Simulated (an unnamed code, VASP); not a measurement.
# AlCo: VASP beside the unnamed code

One calculation is typed for both programs; each brings its own data sets and cutoff. How far apart do they land? The cell is taken from a series of runs on this material, whose earlier steps may have relaxed or scaled it; both programs get it as it stands.

Program: the unnamed code. Level of theory: plane waves, with VASP 6.6.1 beside it; single point at r2SCAN with rVV10. Results are calculated unless marked as measured.

## (1) Starting point

The structure is cubic, space group Pm-3m (No. 221). Conventional cell: a = 2.817 Å, b = 2.817 Å, c = 2.817 Å, α = 90.00°, β = 90.00°, γ = 90.00°. Nearest to Al lie 8 Co at 2.44 Å. Nearest to Co lie 8 Al at 2.44 Å. Farther neighbours are not listed.

Structure file:

```cif
data_structure
_symmetry_space_group_name_H-M 'Pm-3m'
_symmetry_Int_Tables_number 221
_cell_length_a 2.8169
_cell_length_b 2.8169
_cell_length_c 2.8169
_cell_angle_alpha 90.000
_cell_angle_beta 90.000
_cell_angle_gamma 90.000
_cell_volume 22.35
loop_
_atom_site_label
_atom_site_type_symbol
_atom_site_symmetry_multiplicity
_atom_site_Wyckoff_symbol
_atom_site_fract_x
_atom_site_fract_y
_atom_site_fract_z
_atom_site_occupancy
Al1 Al 1 a 0.00000 0.00000 0.00000 1
Co1 Co 1 b 0.50000 0.50000 0.50000 1
```

## (2) the unnamed code: single point, r2SCAN with rVV10

The unnamed code runs on its default PAW (the set named soft_2) files.

A single point gives forces, pressure and levels at one fixed geometry, so differences don't come from the geometry; what else differs is listed under the comparison.

File input.yaml:

```yaml
crystal:
  lattice:
    - [2.816949, 0.0, 0.0]
    - [0.0, 2.816949, 0.0]
    - [0.0, 0.0, 2.816949]
  atoms:
    - { symbol: Al, position: [0.0, 0.0, 0.0] }
    - { symbol: Co, position: [0.5, 0.5, 0.5] }
hamiltonian:
  xc: r2scan
  pseudopotentials: { kind: paw }
  dispersion: rvv10
magnetization:
  spin_polarized: true
kpoints:
  mp_grid: { grid: [8, 8, 8] }
scf:
  occupations: { method: fermi_dirac, width: 0.05 }
  n_extra_bands: 6
output:
  forces: true
  stress: true
  eigenvalues: true
```

Command:

```bash
$ dft run input.yaml --threads 4 --pin off --max-ram 9216MiB --backend cpu --events-out ev --progress --plain --runs-dir out
```

Numbers of over 12 decimals in the logs are rounded to 6 here.

What it wrote:

```text
scf.n_extra_bands = 6 over 10 filled bands (N_el = 20.0): the run solves 16 bands
Engine: dft, aarch64-unknown-linux-gnu
Pseudopotentials: kind: paw
Pseudopotential: Al, paw, valence charge 3, recommended cutoff 500 eV (meta_gga), Al.paw
Pseudopotential: Co, paw, valence charge 17, recommended cutoff 500 eV (meta_gga), Co.paw
Functional definition: r2SCAN+rVV10
  parameter k0 = 0.174
  parameter k1 = 0.065
  parameter a1 = 4.9479
  exchange = r2scan_x(k0 = k0, k1 = k1, a1 = a1)
  correlation = r2scan_c + rvv10(11.95, 0.0093)
Crystal: 2 atoms, lattice volume = 22.353 Å³
Basis set: ecut = 500 eV, 587 PW (Γ), exchange–correlation on 96×96×96 points (64 copies of the dense FFT grid, shifted against one another)
Bands: 16, of which v1, the nominal top of the filled ones, is band 10 counted from 1 (9 counted from 0)
Symmetry: 48 space group operations
Space group: Pm-3m (ITA 221), of the structure as read, at distance tolerance 2.8e-5 Å
k-points: 35 of 512
Non-local potential: Al, projectors of the file, l = 0: 2, l = 1: 2, l = 2: 1
Non-local potential: Co, projectors of the file, l = 0: 3, l = 1: 2, l = 2: 3, l = 3: 1
PAW form: soft (Blöchl's): semilocal exchange-correlation on the pseudo side does not see the compensation charge
rVV10 density: all electrons in the spheres
PAW frozen core: Al, regenerated for the run's functional (the file was generated under x = pbe(κ = 0.804, μ = 0.219515), c = pbe(β = 0.066725))
PAW frozen core: Co, regenerated for the run's functional (the file was generated under x = pbe(κ = 0.804, μ = 0.219515), c = pbe(β = 0.066725))
PAW one-centre angular grid: Al, 302 points (default); XC on 160 Gauss nodes
PAW one-centre angular grid: Co, 590 points (default); XC on 160 Gauss nodes
Initial density: superposition of atomic densities (chi_scale 0.1, normalization cell, long waves kept (reshape's long-wave potential 0.00 eV rms))
Initial wavefunctions: pseudopotential atomic-orbital guess
Functional: x = r2scan, c = r2scan + rvv10(b = 11.95, C = 0.0093); τ floored in thin density (d = 2e-4 eV/Å³)
SCF iter   1: F=—  HF=-5671.769038 eV  |F-HF|=—  |Δ(HF+E_count)|=         —  Δρ=3.86e-2 (↑3.86e-2 ↓3.86e-2)  dr2=1.31e0  dr2_τ=1.41e-2  dr2_m=0.00e0  M=0.000 μB ∫|m|=0.000 μB  β_m=0.30  ethr=3.10e-3  ⟨swp⟩=5.0  Hψ=2614  notcnv=0  defer=9
preconditioner: auto → none  [metal: Δε(μ)=0.014 eV  Ē_g=11.916 eV  σ=0.050 eV  W_gap=0.07  n_scr=6 (ndim 8)  ℏωp=27.2 eV  f_vac=0.000  D(μ)=1.37/eV (n_scr^D=18)  sad-step TF]
SCF iter   2: F=—  HF=-5670.559215 eV  |F-HF|=—  |Δ(HF+E_count)|=    1.21e0  Δρ=1.37e-1 (↑1.12e-1 ↓1.37e-1)  dr2=2.50e-1  dr2_τ=3.54e-2  dr2_m=3.12e0  M=1.489 μB ∫|m|=1.489 μB  ethr=3.10e-3  ⟨swp⟩=3.0  Hψ=1171  notcnv=0  defer=44
Mixer restart at iter 2: flushing history
SCF iter   3: F=—  HF=-5671.536222 eV  |F-HF|=—  |Δ(HF+E_count)|=         —  Δρ=5.77e-2 (↑5.77e-2 ↓4.76e-2)  dr2=2.64e-1  dr2_τ=8.61e-3  dr2_m=4.91e-1  M=0.548 μB ∫|m|=0.759 μB  β_m=0.30  ethr=1.25e-3  ⟨swp⟩=3.4  Hψ=3046  notcnv=0  defer=49
SCF iter   4: F=—  HF=-5671.538962 eV  |F-HF|=—  |Δ(HF+E_count)|=   2.74e-3  Δρ=4.72e-2 (↑4.72e-2 ↓4.43e-2)  dr2=1.18e-1  dr2_τ=1.21e-2  dr2_m=3.92e-1  M=0.449 μB ∫|m|=0.674 μB  β_m=0.50  ethr=1.25e-3  ⟨swp⟩=2.0  Hψ=1934  notcnv=0  defer=93
SCF iter   5: F=—  HF=-5671.755494 eV  |F-HF|=—  |Δ(HF+E_count)|=   2.17e-1  Δρ=5.33e-2 (↑5.33e-2 ↓1.79e-2)  dr2=7.19e-1  dr2_τ=3.62e-3  dr2_m=7.09e-2  M=0.154 μB ∫|m|=0.447 μB  β_m=0.53  ethr=5.90e-4  ⟨swp⟩=2.7  Hψ=1886  notcnv=0  defer=93
SCF iter   6: F=—  HF=-5671.724217 eV  |F-HF|=—  |Δ(HF+E_count)|=   3.13e-2  Δρ=3.18e-2 (↑3.18e-2 ↓2.46e-2)  dr2=3.89e-1  dr2_τ=1.98e-3  dr2_m=6.89e-3  M=0.160 μB ∫|m|=0.448 μB  β_m=0.44  ethr=5.90e-4  ⟨swp⟩=2.8  Hψ=2753  notcnv=0  defer=86
SCF iter   7: F=—  HF=-5671.687925 eV  |F-HF|=—  |Δ(HF+E_count)|=   3.63e-2  Δρ=1.38e-2 (↑1.12e-2 ↓1.38e-2)  dr2=7.80e-2  dr2_τ=1.38e-3  dr2_m=1.05e-3  M=0.160 μB ∫|m|=0.422 μB  β_m=0.72  ethr=5.90e-4  ⟨swp⟩=2.5  Hψ=1765  notcnv=0  defer=86
SCF iter   8: F=—  HF=-5671.683706 eV  |F-HF|=—  |Δ(HF+E_count)|=   4.22e-3  Δρ=3.45e-3 (↑3.45e-3 ↓2.99e-3)  dr2=4.78e-3  dr2_τ=5.56e-5  dr2_m=2.05e-4  M=0.145 μB ∫|m|=0.334 μB  β_m=0.78  ethr=3.90e-4  ⟨swp⟩=2.1  Hψ=1541  notcnv=0  defer=85
SCF iter   9: F=—  HF=-5671.683728 eV  |F-HF|=—  |Δ(HF+E_count)|=   2.21e-5  Δρ=7.10e-4 (↑7.03e-4 ↓7.10e-4)  dr2=1.21e-6  dr2_τ=1.23e-6  dr2_m=1.01e-4  M=0.144 μB ∫|m|=0.314 μB  β_m=0.89  ethr=2.39e-5  ⟨swp⟩=2.6  Hψ=2052  notcnv=0  defer=88
SCF iter  10: F=—  HF=-5671.683880 eV  |F-HF|=—  |Δ(HF+E_count)|=   1.52e-4  Δρ=2.89e-4 (↑1.49e-4 ↓2.89e-4)  dr2=2.21e-5  dr2_τ=1.39e-7  dr2_m=2.09e-6  M=0.143 μB ∫|m|=0.299 μB  β_m=0.95  ethr=6.05e-9  ⟨swp⟩=3.1  Hψ=2176  notcnv=0  defer=88
iter 11 did not close the SCF: its close was put off for a magnetic moment that had not settled (scf_convergence_deferred on its scf_iter line)
SCF iter  11: F=-5671.683887 eV  HF=-5671.683886 eV  |F-HF|=1.04e-7  |Δ(HF+E_count)|=   6.57e-6  Δρ=1.50e-5 (↑1.50e-5 ↓1.20e-5)  dr2=1.40e-8  dr2_τ=5.11e-9  dr2_m=2.67e-8  M=0.142 μB ∫|m|=0.294 μB  β_m=0.97  ethr=5.00e-10  ⟨swp⟩=7.8  Hψ=5894  notcnv=0
iter 12 did not close the SCF: its close was put off for a magnetic moment that had not settled (scf_convergence_deferred on its scf_iter line)
SCF iter  12: F=-5671.683887 eV  HF=-5671.683887 eV  |F-HF|=3.71e-9  |Δ(HF+E_count)|=   1.81e-7  Δρ=6.04e-6 (↑6.04e-6 ↓2.31e-6)  dr2=2.62e-9  dr2_τ=3.21e-11  dr2_m=3.37e-9  M=0.142 μB ∫|m|=0.294 μB  β_m=0.99  ethr=6.98e-11  ⟨swp⟩=2.2  Hψ=3758  notcnv=0
SCF iter  13: F=-5671.683887 eV  HF=-5671.683887 eV  |F-HF|=4.41e-10  |Δ(HF+E_count)|=   1.06e-8  Δρ=1.87e-6 (↑1.87e-6 ↓5.83e-7)  dr2=8.15e-10  dr2_τ=4.96e-12  dr2_m=1.54e-10  M=0.142 μB ∫|m|=0.294 μB  ethr=1.31e-11  ⟨swp⟩=1.3  Hψ=3518  notcnv=0
SCF 1 converged in 13 iterations: F = -5671.683887 eV  dr2 = 8.15e-10
  greatest PAW one-centre occupation: 1.003 electrons in one spin orbital (limit 2), on the Co atom at site 1 (counted from 0), in its partial waves of l = 1
SCF converged after 13 iterations
Magnetization: 0.1422 μB (10.0711 up, 9.9289 down)
Absolute magnetization: 0.2939 μB (∫|ρ↑−ρ↓|, with the PAW one-centre terms)
Spin contamination: 0.0140 ħ² per cell (⟨S²⟩ above its minimum at these occupations)
Per-site moments (μB) at R_I (Å): [(-0.017954, 1.006314), (0.213167, 1.006314)]
Free energy (F): -5671.683887 eV
Harris-Foulkes:  -5671.683887 eV  (|F-HF|=4.41e-10)
Internal energy: -5671.677283 eV  (E = F + TS)
E sigma→0 (E₀):  -5671.680585 eV
Entropy (-TS):   -0.006604 eV (-3.302 meV/atom)
Fermi energy:    14.922975 eV
--- Per-component energies (eV) ---
  E_band       = -298.259445
  E_kinetic    = 485.809282
  E_local      = -3631.682858  (includes V_loc(G=0)·N_el)
  E_nonlocal   = 467.884360
  E_hartree    = 1572.189472
  E_xc         = -195.666473
  E_vxc        = -264.971086  (∫ρ·V_xc dr)
  E_paw        = -1999.744408  (= ΣΔE_a)
  E_vpaw       = -516.156188  (= ΣTr[D̂ρ^β])
  E_aug_tail   = 0.000032  (compensation charges beyond the density's cutoff)
  E_vtau       = 16.475793  (kinetic-family band-sum trace: ∫τ·v_τ [+ j·A + Jᵃ·Aᵃ] dr)
  E_ewald      = -2370.111377
  E_core_change = -0.355314  (= ΣΔE_core)
  E_smearing   = -0.006604  (= −TS)
  E_closure    = -0.000000  (closes the sum)
  Σ components = -5671.683887   (vs F -5671.683887, Δ=0.00e0)
--- Forces (eV/Å), atoms counted from 1 ---
  atom   1  Al    -0.00000000     0.00000000     0.00000000
  atom   2  Co     0.00000000    -0.00000000     0.00000000
  max |Σ_I F_I| component: 1.22e-28 eV/Å
--- Stress (GPa, compression-positive) ---
        0.527478       0.000000       0.000000
        0.000000       0.527478       0.000000
        0.000000       0.000000       0.527478
  P = ⅓ Tr σ = 0.5275 GPa (5.275 kbar)
--- Band table (eV; the first three rows and the last of 70) ---
  k-point 0 ↑: bands = [... 6 lower, 11.5751, 13.8337, 13.8337, 13.8337, 21.4975, 21.4975, 21.4975, 24.0878, ... 2 higher]
  k-point 1 ↑: bands = [... 6 lower, 11.6630, 13.6753, 13.6753, 13.8509, 19.1796, 21.9263, 21.9263, 24.0467, ... 2 higher]
  k-point 2 ↑: bands = [... 6 lower, 11.8842, 13.3301, 13.3301, 13.8927, 16.5730, 23.0869, 23.0869, 23.9322, ... 2 higher]
  k-point 34 ↓: bands = [... 6 lower, 10.5592, 15.2072, 15.2072, 17.2618, 17.2618, 17.2618, 20.1425, 20.6658, ... 2 higher]
```

The job ended after 2.7 s (4 threads of Arm Neoverse V1, shared host; peak memory 0.42 GiB).

Reading the cycles: dr2 is the Hartree energy of the density residual (eV), the measure of convergence; HF is the Harris–Foulkes estimate of the energy, which meets the free energy F at convergence.

The run ends at a pressure of 0.53 GPa.

(Part 1 of 2 ends here.)

[Lines on the potential files, build, host, timing and source positions are cut from VASP's logs without a mark.]

[Logs are printed without paths, hosts, clocks, repeated set-up lines and the standing remarks that a program may print on its own settings, such as how far it seeks lower states.]

[Hosts, paths, dates, database ids (printed as entryN), source tags and the programs' standing remarks are cut or masked in the printed files.]
